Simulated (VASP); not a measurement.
# Ag3SI: electric field gradients, part 3 of 3

How much do local probes of Ag3SI depend on the functional? The cell has space group Pm-3m. The start is a cell from a database of measured crystal structures.

VASP 6.6.1, plane waves and PAW; the level of theory is named at each step.

So far. Step 2 (Relaxation): The forces stay under 1e-4 eV/Å. Step 3 (Local probes at LDA): The largest gradient is -138.1 V/Å², at Ag2.

### Step 4. Changed settings

Level of this step: LDA; plane waves and PAW (I, Ag_pv, S) (VASP).

This run repeats the step with a slip in the input.

INCAR reads:

```
SYSTEM = Ag3SI
PREC = Accurate
ENCUT = 420
EDIFF = 1E-07
NELM = 70
ISMEAR = -1
SIGMA = 0.05
LREAL = .FALSE.
ALGO = None
GGA = CA
NBANDS = 39
LORBIT = 11
LWAVE = .FALSE.
LCHARG = .FALSE.
KPAR = 2
LEFG = .TRUE.
ICORELEVEL = 1
LASPH = .TRUE.
```

POSCAR reads:

```
Ag3SI
1.0
    4.8900000000      0.0000000000      0.0000000000
    0.0000000000      4.8900000000      0.0000000000
    0.0000000000      0.0000000000      4.8900000000
I Ag S
1 3 1
Direct
    0.0000000000      0.0000000000      0.0000000000
    0.5000000000      0.5000000000      0.0000000000
    0.0000000000      0.5000000000      0.5000000000
    0.5000000000      0.0000000000      0.5000000000
    0.5000000000      0.5000000000      0.5000000000
```

KPOINTS reads:

```
Automatic mesh
0
Gamma
6 6 6
0 0 0
```

The projector-augmented-wave data sets are I, Ag_pv and S (PBE family, release 64).

Launch:

```
$ mpirun -np 2 vasp_std
```

Log:

```text
[... set-up lines as in an earlier step ...]
 entering main loop
       N       E                     dE             d eps       ncg     rms          rms(c)
NONE   1     0.169618956979E+04    0.16962E+04    0.00000E+00     0   0.000E+00
NONE   2     0.169618956979E+04    0.00000E+00    0.00000E+00     0   0.000E+00
NONE   3     0.169618956979E+04    0.00000E+00    0.00000E+00     0   0.000E+00
NONE   4     0.169618956979E+04    0.00000E+00    0.00000E+00     0   0.000E+00
NONE   5     0.169618956979E+04    0.00000E+00    0.00000E+00     0   0.000E+00    0.289E+03
NONE   6     0.337925277147E+04    0.16831E+04    0.00000E+00     0   0.000E+00    0.174E+03
NONE   7     0.477795807875E+04    0.13987E+04    0.00000E+00     0   0.000E+00    0.155E+01
NONE   8     0.483757501237E+04    0.59617E+02    0.00000E+00     0   0.000E+00    0.615E+00
NONE   9     0.485390630018E+04    0.16331E+02    0.00000E+00     0   0.000E+00    0.178E+00
NONE  10     0.485231431089E+04   -0.15920E+01    0.00000E+00     0   0.000E+00    0.140E-01
NONE  11     0.485226768603E+04   -0.46625E-01    0.00000E+00     0   0.000E+00    0.890E-02
NONE  12     0.485224451193E+04   -0.23174E-01    0.00000E+00     0   0.000E+00    0.661E-03
NONE  13     0.485224732532E+04    0.28134E-02    0.00000E+00     0   0.000E+00    0.660E-04
NONE  14     0.485224771794E+04    0.39263E-03    0.00000E+00     0   0.000E+00    0.296E-04
NONE  15     0.485224787453E+04    0.15659E-03    0.00000E+00     0   0.000E+00    0.144E-05
NONE  16     0.485224787595E+04    0.14198E-05    0.00000E+00     0   0.000E+00    0.813E-06
NONE  17     0.485224787697E+04    0.10165E-05    0.00000E+00     0   0.000E+00    0.315E-07
NONE  18     0.485224787680E+04   -0.17090E-06    0.00000E+00     0   0.000E+00    0.568E-08
NONE  19     0.485224787675E+04   -0.46100E-07    0.00000E+00     0   0.000E+00
 -----------------------------------------------------------------------------
|                                                                             |
|           W    W    AA    RRRRR   N    N  II  N    N   GGGG   !!!           |
|           W    W   A  A   R    R  NN   N  II  NN   N  G    G  !!!           |
|           W    W  A    A  R    R  N N  N  II  N N  N  G       !!!           |
|           W WW W  AAAAAA  RRRRR   N  N N  II  N  N N  G  GGG   !            |
|           WW  WW  A    A  R   R   N   NN  II  N   NN  G    G                |
|           W    W  A    A  R    R  N    N  II  N    N   GGGG   !!!           |
|                                                                             |
|     Your highest band is occupied at some k-points! Unless you are          |
|     performing a calculation for an insulator or semiconductor, without     |
|     unoccupied bands, you have included TOO FEW BANDS!! Please increase     |
|     the parameter NBANDS in file INCAR to ensure that the highest band      |
|     is unoccupied at all k-points. It is always recommended to include      |
|     a few unoccupied bands to accelerate the convergence of                 |
|     molecular-dynamics runs (even for insulators or semiconductors),        |
|     since the presence of unoccupied bands improves wavefunction            |
|     prediction and helps to suppress 'band-crossings'.                      |
|                                                                             |
 -----------------------------------------------------------------------------

ion   1
     0.0000000    -0.0000000    -0.0000000     0.0000000     0.0000000     0.0000000
     0.0000584    -0.0000000    -0.0000000     0.0000000     0.0000000     0.0000000
     0.0000804    -0.0000000    -0.0000000     0.0000000     0.0000000     0.0000000
     0.0001108    -0.0000000    -0.0000000     0.0000000     0.0000000     0.0000000
     0.0001525    -0.0000000    -0.0000000     0.0000000     0.0000000     0.0000000

     0.0000000    -0.0000000    -0.0000000     0.0000000     0.0000000     0.0000000
     0.0000584    -0.0000000    -0.0000000     0.0000000     0.0000000     0.0000000
     0.0000804    -0.0000000    -0.0000000     0.0000000     0.0000000     0.0000000
     0.0001108    -0.0000000    -0.0000000     0.0000000     0.0000000     0.0000000
     0.0001525    -0.0000000    -0.0000000     0.0000000     0.0000000     0.0000000

ion   2
     0.0000000    -0.0000000     0.0000000    -0.4045333    -0.0000000     0.0000000
     0.0000553    -0.0000000     0.0000000    -0.4045333    -0.0000000     0.0000000
     0.0000762    -0.0000000     0.0000000    -0.4045333    -0.0000000     0.0000000
     0.0001049    -0.0000000     0.0000000    -0.4045333    -0.0000000     0.0000000
     0.0001445    -0.0000000     0.0000000    -0.4045333    -0.0000000     0.0000000

     0.0000000    -0.0000000     0.0000000   -54.1670825    -0.0000000     0.0000000
     0.0000553    -0.0000000     0.0000000   -54.1602455    -0.0000000     0.0000000
     0.0000762    -0.0000000     0.0000000   -54.1566848    -0.0000000     0.0000000
     0.0001049    -0.0000000     0.0000000   -54.1510681    -0.0000000     0.0000000
     0.0001445    -0.0000000     0.0000000   -54.1422509    -0.0000000     0.0000000

ion   3
     0.0000000     0.0000000    -0.0000000     0.2022667    -0.0000000    -0.3503361
     0.0000553     0.0000000    -0.0000000     0.2022667    -0.0000000    -0.3503361
     0.0000762     0.0000000    -0.0000000     0.2022667    -0.0000000    -0.3503361
     0.0001049     0.0000000    -0.0000000     0.2022666    -0.0000000    -0.3503361
     0.0001445     0.0000000    -0.0000000     0.2022666    -0.0000000    -0.3503361

     0.0000000     0.0000000    -0.0000000    27.0835413    -0.0000000   -46.9100695
     0.0000553     0.0000000    -0.0000000    27.0801228    -0.0000000   -46.9041485
     0.0000762     0.0000000    -0.0000000    27.0783424    -0.0000000   -46.9010648
     0.0001049     0.0000000    -0.0000000    27.0755340    -0.0000000   -46.8962006
     0.0001445     0.0000000    -0.0000000    27.0711255    -0.0000000   -46.8885647

ion   4
     0.0000000    -0.0000000     0.0000000     0.2022667    -0.0000000     0.3503361
     0.0000553    -0.0000000     0.0000000     0.2022667    -0.0000000     0.3503361
     0.0000762    -0.0000000     0.0000000     0.2022667    -0.0000000     0.3503361
     0.0001049    -0.0000000     0.0000000     0.2022666    -0.0000000     0.3503361
     0.0001445    -0.0000000     0.0000000     0.2022666    -0.0000000     0.3503361

     0.0000000    -0.0000000     0.0000000    27.0835413    -0.0000000    46.9100695
     0.0000553    -0.0000000     0.0000000    27.0801228    -0.0000000    46.9041485
     0.0000762    -0.0000000     0.0000000    27.0783424    -0.0000000    46.9010648
     0.0001049    -0.0000000     0.0000000    27.0755340    -0.0000000    46.8962006
     0.0001445    -0.0000000     0.0000000    27.0711255    -0.0000000    46.8885647

ion   5
     0.0000000    -0.0000000     0.0000000    -0.0000000    -0.0000000    -0.0000000
     0.0000369    -0.0000000     0.0000000    -0.0000000    -0.0000000    -0.0000000
     0.0000508    -0.0000000     0.0000000    -0.0000000    -0.0000000    -0.0000000
     0.0000700    -0.0000000     0.0000000    -0.0000000    -0.0000000    -0.0000000
     0.0000964    -0.0000000     0.0000000    -0.0000000    -0.0000000    -0.0000000

     0.0000000    -0.0000000     0.0000000    -0.0000000    -0.0000000    -0.0000000
     0.0000369    -0.0000000     0.0000000    -0.0000000    -0.0000000    -0.0000000
     0.0000508    -0.0000000     0.0000000    -0.0000000    -0.0000000    -0.0000000
     0.0000700    -0.0000000     0.0000000    -0.0000000    -0.0000000    -0.0000000
     0.0000964    -0.0000000     0.0000000    -0.0000000    -0.0000000    -0.0000000

   1 F= 0.48522479E+04 E0= 0.48522594E+04  d E =-.230659E-01
```

Elapsed: 3.8 s, on 2 MPI ranks of Intel Xeon 6975P-C (Granite Rapids), shared host; peak memory 0.37 GiB.

From OUTCAR (step 4):

```text
The static configuration has the point symmetry O_h .

 Found     20 irreducible k-points:

   NELECT =      64.0000    total number of electrons

 the core state eigenenergies are
   1-  1s -32908.4412  2s  -5025.9875  2p  -4503.4707  3s   -959.6414  3p   -790.3909
       3d   -537.0957  4s   -111.8549  4p    -58.8304  4d     18.2845
   2-  1s -25595.7356  2s  -3984.2880  2p  -3602.4221  3s   -906.2380  3p   -780.2043
       3d   -584.2208  4s   -248.0836
   3-  1s -25595.7356  2s  -3984.2880  2p  -3602.4221  3s   -906.2380  3p   -780.2043
       3d   -584.2208  4s   -248.0836
   4-  1s -25595.7356  2s  -3984.2880  2p  -3602.4221  3s   -906.2380  3p   -780.2043
       3d   -584.2208  4s   -248.0836
   5-  1s  -2446.3443  2s   -245.0220  2p   -190.4573

 E-fermi :  28.5949

 k-point     1 :       0.0000    0.0000    0.0000
  band No.  band energies     occupation
    ...
     34      36.4791      0.00000
     35      23.7456      2.00000
     36       2.1033      2.00000
     37       0.0902      2.00000
     38       0.5097      2.00000
     39       0.1206      2.00000

 k-point     2 :       0.1667    0.0000    0.0000
  band No.  band energies     occupation
    ...
     34       1.0604      2.00000
     35       2.8820      2.00000
     36       0.4752      2.00000
     37      10.2450      2.00000
     38       0.5085      2.00000
     39       0.3320      2.00000

  Total      689.0573818    689.0573818    689.0573818      0.0000000      0.0000000      0.0000000
  in kB     9441.4651548   9441.4651548   9441.4651548      0.0000000      0.0000000      0.0000000
  external PRESSURE =    9441.4651548 kB  Pullay stress =       0.0000000 kB

  FREE ENERGIE OF THE ION-ELECTRON SYSTEM (eV)
  ---------------------------------------------------
  free  energy   TOTEN  =      4852.2478767502 eV

  energy  without entropy=     4852.2709426952  energy(sigma->0) =     4852.25940972

 Electric field gradients after diagonalization (V/A^2)
 (convention: |V_zz| > |V_xx| > |V_yy|)
----------------------------------------------------------------------
 ion       V_xx      V_yy      V_zz     asymmetry (V_yy - V_xx)/ V_zz
----------------------------------------------------------------------
   1      -0.000    -0.000     0.000       0.158
   2     -51.182   -51.182   102.364       0.000
   3     -51.182   -51.182   102.364       0.000
   4     -51.182   -51.182   102.364       0.000
   5      -0.000     0.000     0.000       0.414
----------------------------------------------------------------------

 total charge
# of ion       s       p       d       tot
------------------------------------------
    1        2.847   1.486   1.213   5.546
    2        1.419   1.083   1.194   3.696
    3        1.419   1.083   1.194   3.696
    4        1.419   1.083   1.194   3.696
    5        0.734   0.876   0.000   1.610
--------------------------------------------------
tot          7.839   5.611   4.795  18.244

[... 9 parts as in an earlier step ...]

[... 4 further parts left out ...]
```

The run ended without an error. Its largest |Vzz| is 102.364 V/Å², against 138.095 in the first run. The slip: no self-consistency without orbitals. It isn't used below.

### Step 5. Outcome

| Quantity | Value |
| --- | --- |
| LDA | largest \|Vzz\| 138 V/Å² |

The largest field gradient is that at Ag2, Vzz = -138 V/Å² at LDA, with an asymmetry of 0.00. The dependence on the functional was not obtained, because only one level ended well. For isotopes with a quadrupole moment, the coupling follows from Vzz times that moment. Kohn-Sham core levels are too shallow against measured binding energies; only differences between inequivalent sites of one element, where there are any, carry meaning. The given cell is kept, although it stands at -3.8 GPa at LDA and ENCUT = 420 eV, which holds the mismatch of the given cell with this functional and any basis-set error; the relaxation of the atoms, at LDA and ENCUT = 400 eV, gave -3.1 GPa. Not tabulated here, as repeats of values shown or as unfit to read for their mesh, reference level or band range: gaps (local probes, relaxation).

[Lines on the potential files, build, host, timing and source positions are cut from VASP's logs without a mark.]

[Logs are printed without paths, hosts, clocks, repeated set-up lines and the standing remarks that a program may print on its own settings, such as how far it seeks lower states.]

[Hosts, paths, dates, database ids (printed as entryN), source tags and the programs' standing remarks are cut or masked in the printed files.]
